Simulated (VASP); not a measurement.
# OH-terminated C(111): relaxation, ionisation energy and affinity

Where do the bulk band edges lie against the vacuum outside OH-terminated C(111)?

Main program and level: VASP 6.6.1; PBE; plane waves and PAW (C), in the first sound run; inputs show where later runs differ.

**What experiment says.**

“Superconductivity in diamond” (2004, arxiv:cond-mat/0404156) quotes from earlier work for C, cubic diamond (undoped diamond, literature reference value): lattice constant a (cubic lattice parameter, undoped diamond) 3.5664 Å [Literature comparison value quoted in a figure caption; measurement temperature and …].

Most raw output is cut from this account.

## Step 1: Set-up

It takes space group Fd-3m (No. 227, cubic). Conventional cell: a = 3.570 Å, b = 3.570 Å, c = 3.570 Å, α = 90.00°, β = 90.00°, γ = 90.00°. Nearest to C lie 4 C at 1.55 Å.

## Step 2: Relaxing the bulk crystal

The later steps need the crystal at this functional's own lattice; a raised cutoff keeps the stress reliable while the cell changes.

File INCAR:

```
SYSTEM = C
PREC = Accurate
ENCUT = 520
EDIFF = 1E-06
NELM = 120
ISMEAR = 0
SIGMA = 0.03
LREAL = .FALSE.
ALGO = Normal
GGA = PE
NBANDS = 10
LORBIT = 11
LWAVE = .FALSE.
LCHARG = .FALSE.
KPAR = 4
IBRION = 2
NSW = 40
ISIF = 3
EDIFFG = -0.02
POTIM = 0.4
```

File POSCAR:

```
C
1.0
    0.0000000000      1.7850000000      1.7850000000
    1.7850000000      0.0000000000      1.7850000000
    1.7850000000      1.7850000000      0.0000000000
C
2
Direct
    0.0000000000      0.0000000000      0.0000000000
    0.2500000000      0.2500000000      0.2500000000
```

File KPOINTS:

```
Automatic mesh
0
Gamma
9 9 9
0 0 0
```

PAW data sets: C (PBE family, release 64).

Launch:

```
mpirun -np 4 vasp_std
```

Elapsed: 1.8 s, on 4 MPI ranks of Intel Xeon 6975P-C (Granite Rapids), shared host; peak memory 0.47 GiB.

The run keeps the 48 symmetry operations of its start, so it cannot find a distortion of lower symmetry.

Little changed from the start: no atom moved by 0.005 Å and no cell edge by 0.1 %.

Numbers from this step:

```
electronic cycles   : 19
electrons           : 8
free energy (TOTEN) : -18.19 eV
Fermi energy        : 9.905 eV
```

The run ended after 3 ionic steps, 0.000 eV below its first step, once forces and stress met EDIFFG = -0.02.

## Step 3: Band edges of the bulk

A static bulk run at the slab's cutoff gives the band edges and the core potentials that tie them to the slab.

File INCAR:

```
SYSTEM = C
PREC = Normal
ENCUT = 440
EDIFF = 1E-06
NELM = 120
ISMEAR = 0
SIGMA = 0.03
LREAL = .FALSE.
ALGO = Normal
GGA = PE
NBANDS = 10
LORBIT = 11
LWAVE = .FALSE.
LCHARG = .FALSE.
KPAR = 4
```

File POSCAR:

```
C
1.0
    0.0000000000      1.7867089225      1.7867089225
    1.7867089225      0.0000000000      1.7867089225
    1.7867089225      1.7867089225      0.0000000000
C
2
Direct
    0.0000000000      0.0000000000      0.0000000000
    0.2500000000      0.2500000000      0.2500000000
```

File KPOINTS:

```
Automatic mesh
0
Gamma
21 21 21
0 0 0
```

Launch:

```
mpirun -np 4 vasp_std
```

It took 1.8 s on 4 MPI ranks; peak memory 0.44 GiB.

The gap is read on the k-mesh alone, so it is an upper bound where the band edges lie off the mesh.

Numbers from this step:

- electronic cycles: 11
- Fermi energy: 9.908 eV
- metallic: no
- gap on the k-mesh: 4.129 eV
- least direct gap on the k-mesh: 5.580 eV

## Step 4: Relaxing the slab

This step: PBE; plane waves and PAW (C, H, O) (VASP 6.6.1).

System of this step: OH-terminated C(111). The cell holds 13 atoms: 10 C, 2 H and 1 O. Cell: a = 2.527 Å, b = 2.527 Å, c = 27.728 Å, α = 90.0°, β = 90.0°, γ = 60.0°. It derives from C. 10 layers of C at this functional's lattice, OH on top and H below. Vacuum lies along c.

All atoms relax at the fixed cell.

File INCAR:

```
SYSTEM = H2C10O
PREC = Normal
ENCUT = 440
EDIFF = 1E-05
NELM = 120
ISMEAR = 0
SIGMA = 0.03
LREAL = Auto
ALGO = Fast
GGA = PE
NBANDS = 37
LORBIT = 11
LWAVE = .FALSE.
LCHARG = .FALSE.
KPAR = 4
IBRION = 2
NSW = 60
ISIF = 2
EDIFFG = -0.03
POTIM = 0.4
MAXMIX = 40
IDIPOL = 3
LDIPOL = .TRUE.
DIPOL = 0.5 0.5 0.505
```

File POSCAR:

```
H2C10O
1.0
    2.5267879902      0.0000000000      0.0000000000
    1.2633939951      2.1882625895      0.0000000000
    0.0000000000      0.0000000000     27.7282334576
C H O
10 2 1
Direct
    0.3333333300      0.3333333300      0.3289066400
    0.6666666700      0.6666666700      0.3475078400
    0.6666666700      0.6666666700      0.4033114400
    0.0000000000      0.0000000000      0.4219126400
    0.0000000000      0.0000000000      0.4777162400
    0.3333333300      0.3333333300      0.4963174400
    0.3333333300      0.3333333300      0.5521210500
    0.6666666700      0.6666666700      0.5707222500
    0.6666666700      0.6666666700      0.6265258500
    0.0000000000      0.0000000000      0.6451270500
    0.3333333300      0.3333333300      0.2885145900
    0.3245226800      0.0000000000      0.7114854100
    0.0000000000      0.0000000000      0.6934532400
```

File KPOINTS:

```
Automatic mesh
0
Gamma
12 12 1
0 0 0
```

PAW data sets: C, H and O (PBE family, release 64).

Launch:

```
mpirun -np 4 vasp_std
```

Elapsed: 8.1 min, on 4 MPI ranks; peak memory 1.3 GiB.

Relaxation path (22 of 57):

```tsv
step	energy less that of the first step (eV)	largest force (eV/Å)
1	0.0000	4.1076
4	-0.2399	1.2353
6	-0.2805	0.3841
9	-0.2862	0.1873
12	-0.2910	0.1283
14	-0.2928	0.1014
17	-0.2954	0.1231
20	-0.2981	0.1135
22	-0.2995	0.2042
25	-0.3044	0.1312
28	-0.3083	0.1798
30	-0.3111	0.1281
33	-0.3126	0.0945
36	-0.3152	0.1368
38	-0.3170	0.0980
41	-0.3185	0.0597
44	-0.3197	0.0839
46	-0.3203	0.0796
49	-0.3214	0.0527
52	-0.3218	0.0510
54	-0.3219	0.0402
57	-0.3221	0.0176
```

The atoms that moved most (Å):

```tsv
atom	dx	dy	dz	length
H12	-0.051	0.382	-0.099	0.398
O13	-0.053	-0.073	0.083	0.123
H11	0.008	-0.027	0.026	0.038
C10	0.005	-0.036	0.001	0.037
C9	0.009	-0.033	0.001	0.034
C1	0.008	-0.026	0.016	0.032
C8	0.012	-0.029	-0.002	0.032
C7	0.012	-0.028	-0.002	0.031
```

The relaxed structure:

```xyz
13
Lattice="2.5268 0.0000 0.0000 1.2634 2.1883 0.0000 0.0000 0.0000 27.7282" Properties=species:S:1:pos:R:3
C     1.2716    0.7034    9.1364
C     2.5354    1.4330    9.6247
C     2.5361    1.4334   11.1800
C     0.0095   -0.0253   11.6949
C     0.0109   -0.0258   13.2429
C     1.2746    0.7032   13.7591
C     1.2754    0.7010   15.3069
C     2.5388    1.4297   15.8236
C     2.5356    1.4256   17.3734
C     0.0050   -0.0363   17.8890
H     1.2717    0.7022    8.0257
H     0.7692    0.3820   19.6294
O    -0.0530   -0.0730   19.3117
```

This step gave:

* electronic cycles: 320
* electrons: 48
* free energy (TOTEN): -104.5981 eV
* Fermi energy: 2.393 eV
* dipole moment: 0, 0, 0.05192 e·Å
* gap on the k-mesh: 1.854 eV
* least direct gap on the k-mesh: 1.854 eV

The run ended after 57 ionic steps, 0.322 eV below its first step, once the forces on the free atoms met EDIFFG = -0.03.

VASP counts the dipole in electrons times Å, so a positive number points the physical dipole along −c.

## Step 5: Potential and states of the slab

A static run writes the electrostatic potential without exchange and correlation (LVHAR), which is flat in the vacuum and gives the level to count from. The dipole correction cancels the field that unlike faces would set up across the vacuum.

File INCAR:

```
SYSTEM = H2C10O
PREC = Normal
ENCUT = 440
EDIFF = 1E-06
NELM = 120
ISMEAR = 0
SIGMA = 0.03
LREAL = Auto
ALGO = Fast
GGA = PE
NBANDS = 37
LORBIT = 11
LWAVE = .FALSE.
LCHARG = .TRUE.
KPAR = 4
IDIPOL = 3
LDIPOL = .TRUE.
DIPOL = 0.5 0.5 0.505
LVHAR = .TRUE.
LVACPOTAV = .TRUE.
NEDOS = 1500
```

File POSCAR:

```
H2C10O
1.0
    2.5267879902      0.0000000000      0.0000000000
    1.2633939951      2.1882625895      0.0000000000
    0.0000000000      0.0000000000     27.7282334576
C H O
10 2 1
Direct
    0.3425291504      0.3214314731      0.3294997421
    0.6759940723      0.6548373937      0.3471072625
    0.6761513596      0.6550603903      0.4031985172
    0.0095319849      0.9884213164      0.4217669463
    0.0102176914      0.9882068794      0.4775962587
    0.3437489455      0.3213571898      0.4962134132
    0.3445897152      0.3203228304      0.5520341941
    0.6780673812      0.6533655535      0.5706680125
    0.6777507893      0.6514559357      0.6265597604
    0.0102632610      0.9834122306      0.6451534759
    0.3428430423      0.3208837225      0.2894397326
    0.2171360589      0.1745841324      0.7079224951
    0.9956992282      0.9666609523      0.6964618696
```

KPOINTS is that of step 4.

File KPOINTS_OPT:

```
Line mode
14
Line-mode
Reciprocal
  0.00000000   0.00000000   0.00000000 GAMMA
  0.00000000  -0.50000000   0.00000000 M

  0.00000000  -0.50000000   0.00000000 M
  0.33333333  -0.33333333   0.00000000 K

  0.33333333  -0.33333333   0.00000000 K
  0.00000000   0.00000000   0.00000000 GAMMA
```

Launch:

```
mpirun -np 4 vasp_std
```

Wall time 44 s (4 MPI ranks); peak memory 1.8 GiB.

This step gave:

```yaml
electronic_cycles: 22
fermi_energy: 2.322 eV
least_gap_on_mesh_and_path: 1.877 eV
least_direct_gap_on_mesh_and_path: 1.877 eV
dipole_moment: 0, 0, 0.05232 e·Å
vacuum_levels: 6.562, 4.847 eV
ionisation_potentials_of_the_upper_and_lower_face: 4.384, 2.669 eV
electron_affinities_of_the_upper_and_lower_face: 2.508, 0.7926 eV
```

Electronic bands along the path, in eV, zero at the valence-band top; v1 is the highest filled band, c1 the lowest empty one:

```tsv
point	v4	v3	v2	v1	c1	c2	c3	c4
Γ	-1.30	-1.07	-0.77	0.00	1.88	3.18	3.64	4.53
0.54 of the way	-3.49	-2.89	-2.73	-1.66	3.43	4.12	4.87	5.32
M	-4.67	-3.94	-3.81	-2.33	4.19	4.54	4.73	5.44
0.54 of the way	-5.45	-4.99	-4.55	-3.21	5.10	6.20	7.05	7.10
K	-5.77	-5.69	-5.25	-3.54	5.80	6.35	6.40	6.67
0.46 of the way	-4.22	-3.59	-3.09	-2.65	4.06	5.59	5.87	6.03
Γ	-1.30	-1.07	-0.77	0.00	1.88	3.18	3.64	4.53
```

Of the projections kept (C, H, O), the largest for each band there; the rest of the weight can lie on other orbitals:

```tsv
point	v4	v3	v2	v1	c1	c2	c3	c4
Γ	C 0.87	C 0.93	C 0.88	O 0.57	C 0.89	C 0.90	C 0.66	C 0.81
M	C 0.91	C 0.93	C 0.96	O 0.70	C 0.97	C 0.99	C 0.86	C 0.95
K	C 0.93	C 0.78	C 0.58	O 0.72	C 0.86	C 0.93	C 0.96	C 0.76
Γ	C 0.87	C 0.93	C 0.88	O 0.57	C 0.89	C 0.90	C 0.66	C 0.81
```

The planar average of the electrostatic potential oscillates, so the rows of the table below give means over windows of 2.07 Å about each position, cut where the curve ends. Its maxima inside the range that stand out by 2 % of the span (Å: eV): 10.4: -2.16, 12.5: -2.24, 14.5: -2.19, 16.6: -2.21, 18.7: -1.51. Its minima: 9.3: -19.2, 11.5: -19.2, 13.5: -19.2, 15.6: -19.1, 17.6: -19.1, 19.4: -9.60.

Zero at the Fermi level. The planar average of the electrostatic potential by height; means over each step:

```tsv
height (Å)	planar average of the electrostatic potential (eV)
1.03	2.64
3.10	2.53
5.17	2.53
7.24	1.26
9.31	-10.2
11.38	-10.4
13.45	-10.4
15.52	-10.4
17.59	-10.3
19.66	-2.68
21.73	4.22
23.80	4.24
25.87	4.24
```

Density of states in the PAW spheres, an atom over height of the layer and energy from the Fermi level.

Ten even steps from '_' (0.000 states/eV) to '@' (0.594 states/eV), each cell a mean:
```
__________________________
__________________________
______________________::__
______________________::__
__________________..__**__
__________________..__++__
______............::..##__
__................::..@@__
__......::::::::..::..%%__
__....................**__
__::--------------::..##__
__--====----------::::++__
..--==++==========--::++__
..--==--::::::--==--::**__
..==++==----==========%%__
..============++==--==@@__
..==------::::--::--==%%__
..++==--==++==========++__
::++==--======--======++__
..==----====----------==__
..====================++__
__::::........::::::::::__
```
Columns: height of the layer (Å) from 8 to 19.6 (not evenly spaced); rows upwards: energy from the Fermi level (eV) from -7.9 to 0.5.

Electrostatic potential energy in the ca plane at fractional y = 0.320, with atoms of C and H within 0.2 Å of it. With pseudopotentials it is smooth inside the atoms' cores, unlike the true potential.

Ten even steps from '0' (-34 eV) to '9' (7 eV), each cell a mean:
```
76667876788887678866678888999999999999999999
86667876788887678866678889999999999999999999
87778887668876678877789999999999999999999999
88888885004610378888889999999999999999999999
98889882111402068998999999999999999999999999
98889883011401078998899977899999999999999999
88888886115720478888889865899999999999999999
87778887678876778877788877899999999999999999
```
Columns run along c (16.0 Å, from fractional 0.38 to 0.96 of the cell; values clipped at the 3rd and 97th percentile), rows up along a (2.5 Å). Atoms in or near the plane, at fractional coordinates: C at (0.50, 0.34), C at (0.55, 0.34).

Valence density in the ca plane at fractional y = 0.320, with atoms of C and H within 0.2 Å of it. It is the smooth field of the valence electrons, not physical close to the nuclei.

Values in e/Å³, 5 rows by 16 columns, each cell a mean:
```
1.1 0.5 0.6 0.3 0.7 0.6 1.2 0.5 0.5 0.0 0.0 0.0 0.0 0.0 0.0 0.0
0.7 0.5 0.8 0.5 0.8 0.4 0.7 0.4 0.3 0.0 0.0 0.0 0.0 0.0 0.0 0.0
0.2 0.4 1.5 1.4 1.2 0.2 0.2 0.1 0.1 0.0 0.0 0.0 0.0 0.0 0.0 0.0
0.2 0.4 1.6 1.5 1.2 0.2 0.2 0.1 0.3 0.0 0.0 0.0 0.0 0.0 0.0 0.0
0.5 0.4 1.0 0.6 0.9 0.3 0.6 0.3 0.5 0.0 0.0 0.0 0.0 0.0 0.0 0.0
```
Columns run along c (16.0 Å, from fractional 0.41 to 0.99 of the cell), rows up along a (2.5 Å). Atoms in or near the plane, at fractional coordinates: C at (0.50, 0.34), C at (0.55, 0.34).

The map of layer states is cut here 0.5 eV above the Fermi level, so it leaves out the states above that.

The vacuum level lies 4.38 eV above the highest filled level at the upper face; the two faces differ by 1.71 eV, the step that the slab's dipole of 0.052 e·Å makes.

VASP counts the dipole in electrons times Å, so a positive number points the physical dipole along −c.

The program found no field-free point at its default tolerance, but its printed level agrees with the flat part of the planar average.

## Step 6: Lining up bulk and slab

This step: band edges against the vacuum, PBE; plane waves and PAW (VASP 6.6.1).

Derived from the runs above.

This step gave:

* ionisation energy: 5.036 eV
* offset spread: 0.01130 eV
* bulk gap: 4.129 eV
* slab gap: 1.877 eV
* electron affinity: 0.9074 eV

The averaged core potentials of the four middle atoms lie -8.121 eV from those of the bulk run. The bulk valence top (9.647 eV), moved by that offset, is taken from the upper vacuum level (6.562 eV).

## Step 7: Outcome

- ionisation energy: 5.04 eV
- electron affinity: 0.907 eV

What this shows: The bulk valence-band top lies 5.04 eV below the vacuum of OH-terminated C(111), and the conduction-band bottom 0.91 eV. The slab's least gap is 1.88 eV, against 4.13 eV in the bulk. Confinement widens it, surface states can narrow it, and the two gaps need not lie at the same wave vector; the faces' own affinities count to the slab's lowest empty state. The offsets of the four middle atoms spread by 0.01 eV; a shift common to all four would not show in it. The bulk edges are read on a mesh, so a band minimum between its points makes the gap too large and the affinity too small. One thickness was run. Semilocal band edges put the valence top too high and the gap too small.

Calculation against experiment:

```
              quantity  measured             PBE
lattice constant a (Å)    3.5664  3.573 (+0.2 %)
```

Measured values from arxiv:cond-mat/0404156 (2004).

Verdict: The lattice constant a is off by +0.2 %: good agreement. The grades are ours: good and fair within 0.7 and 1.5 % for the lattice constant a. For lattice constants the calculation has a static lattice, without zero-point motion or thermal expansion.

[Lines on the potential files, build, host, timing and source positions are cut from VASP's logs without a mark.]

[Logs are printed without paths, hosts, clocks, repeated set-up lines and the standing remarks that a program may print on its own settings, such as how far it seeks lower states.]

[Hosts, paths, dates, database ids (printed as entryN), source tags and the programs' standing remarks are cut or masked in the printed files.]

[Runs that stopped without an error message from VASP are left out.]

[In band tables of VASP the shares of atoms and orbitals are scaled to a sum of 1 inside the atoms' spheres.]
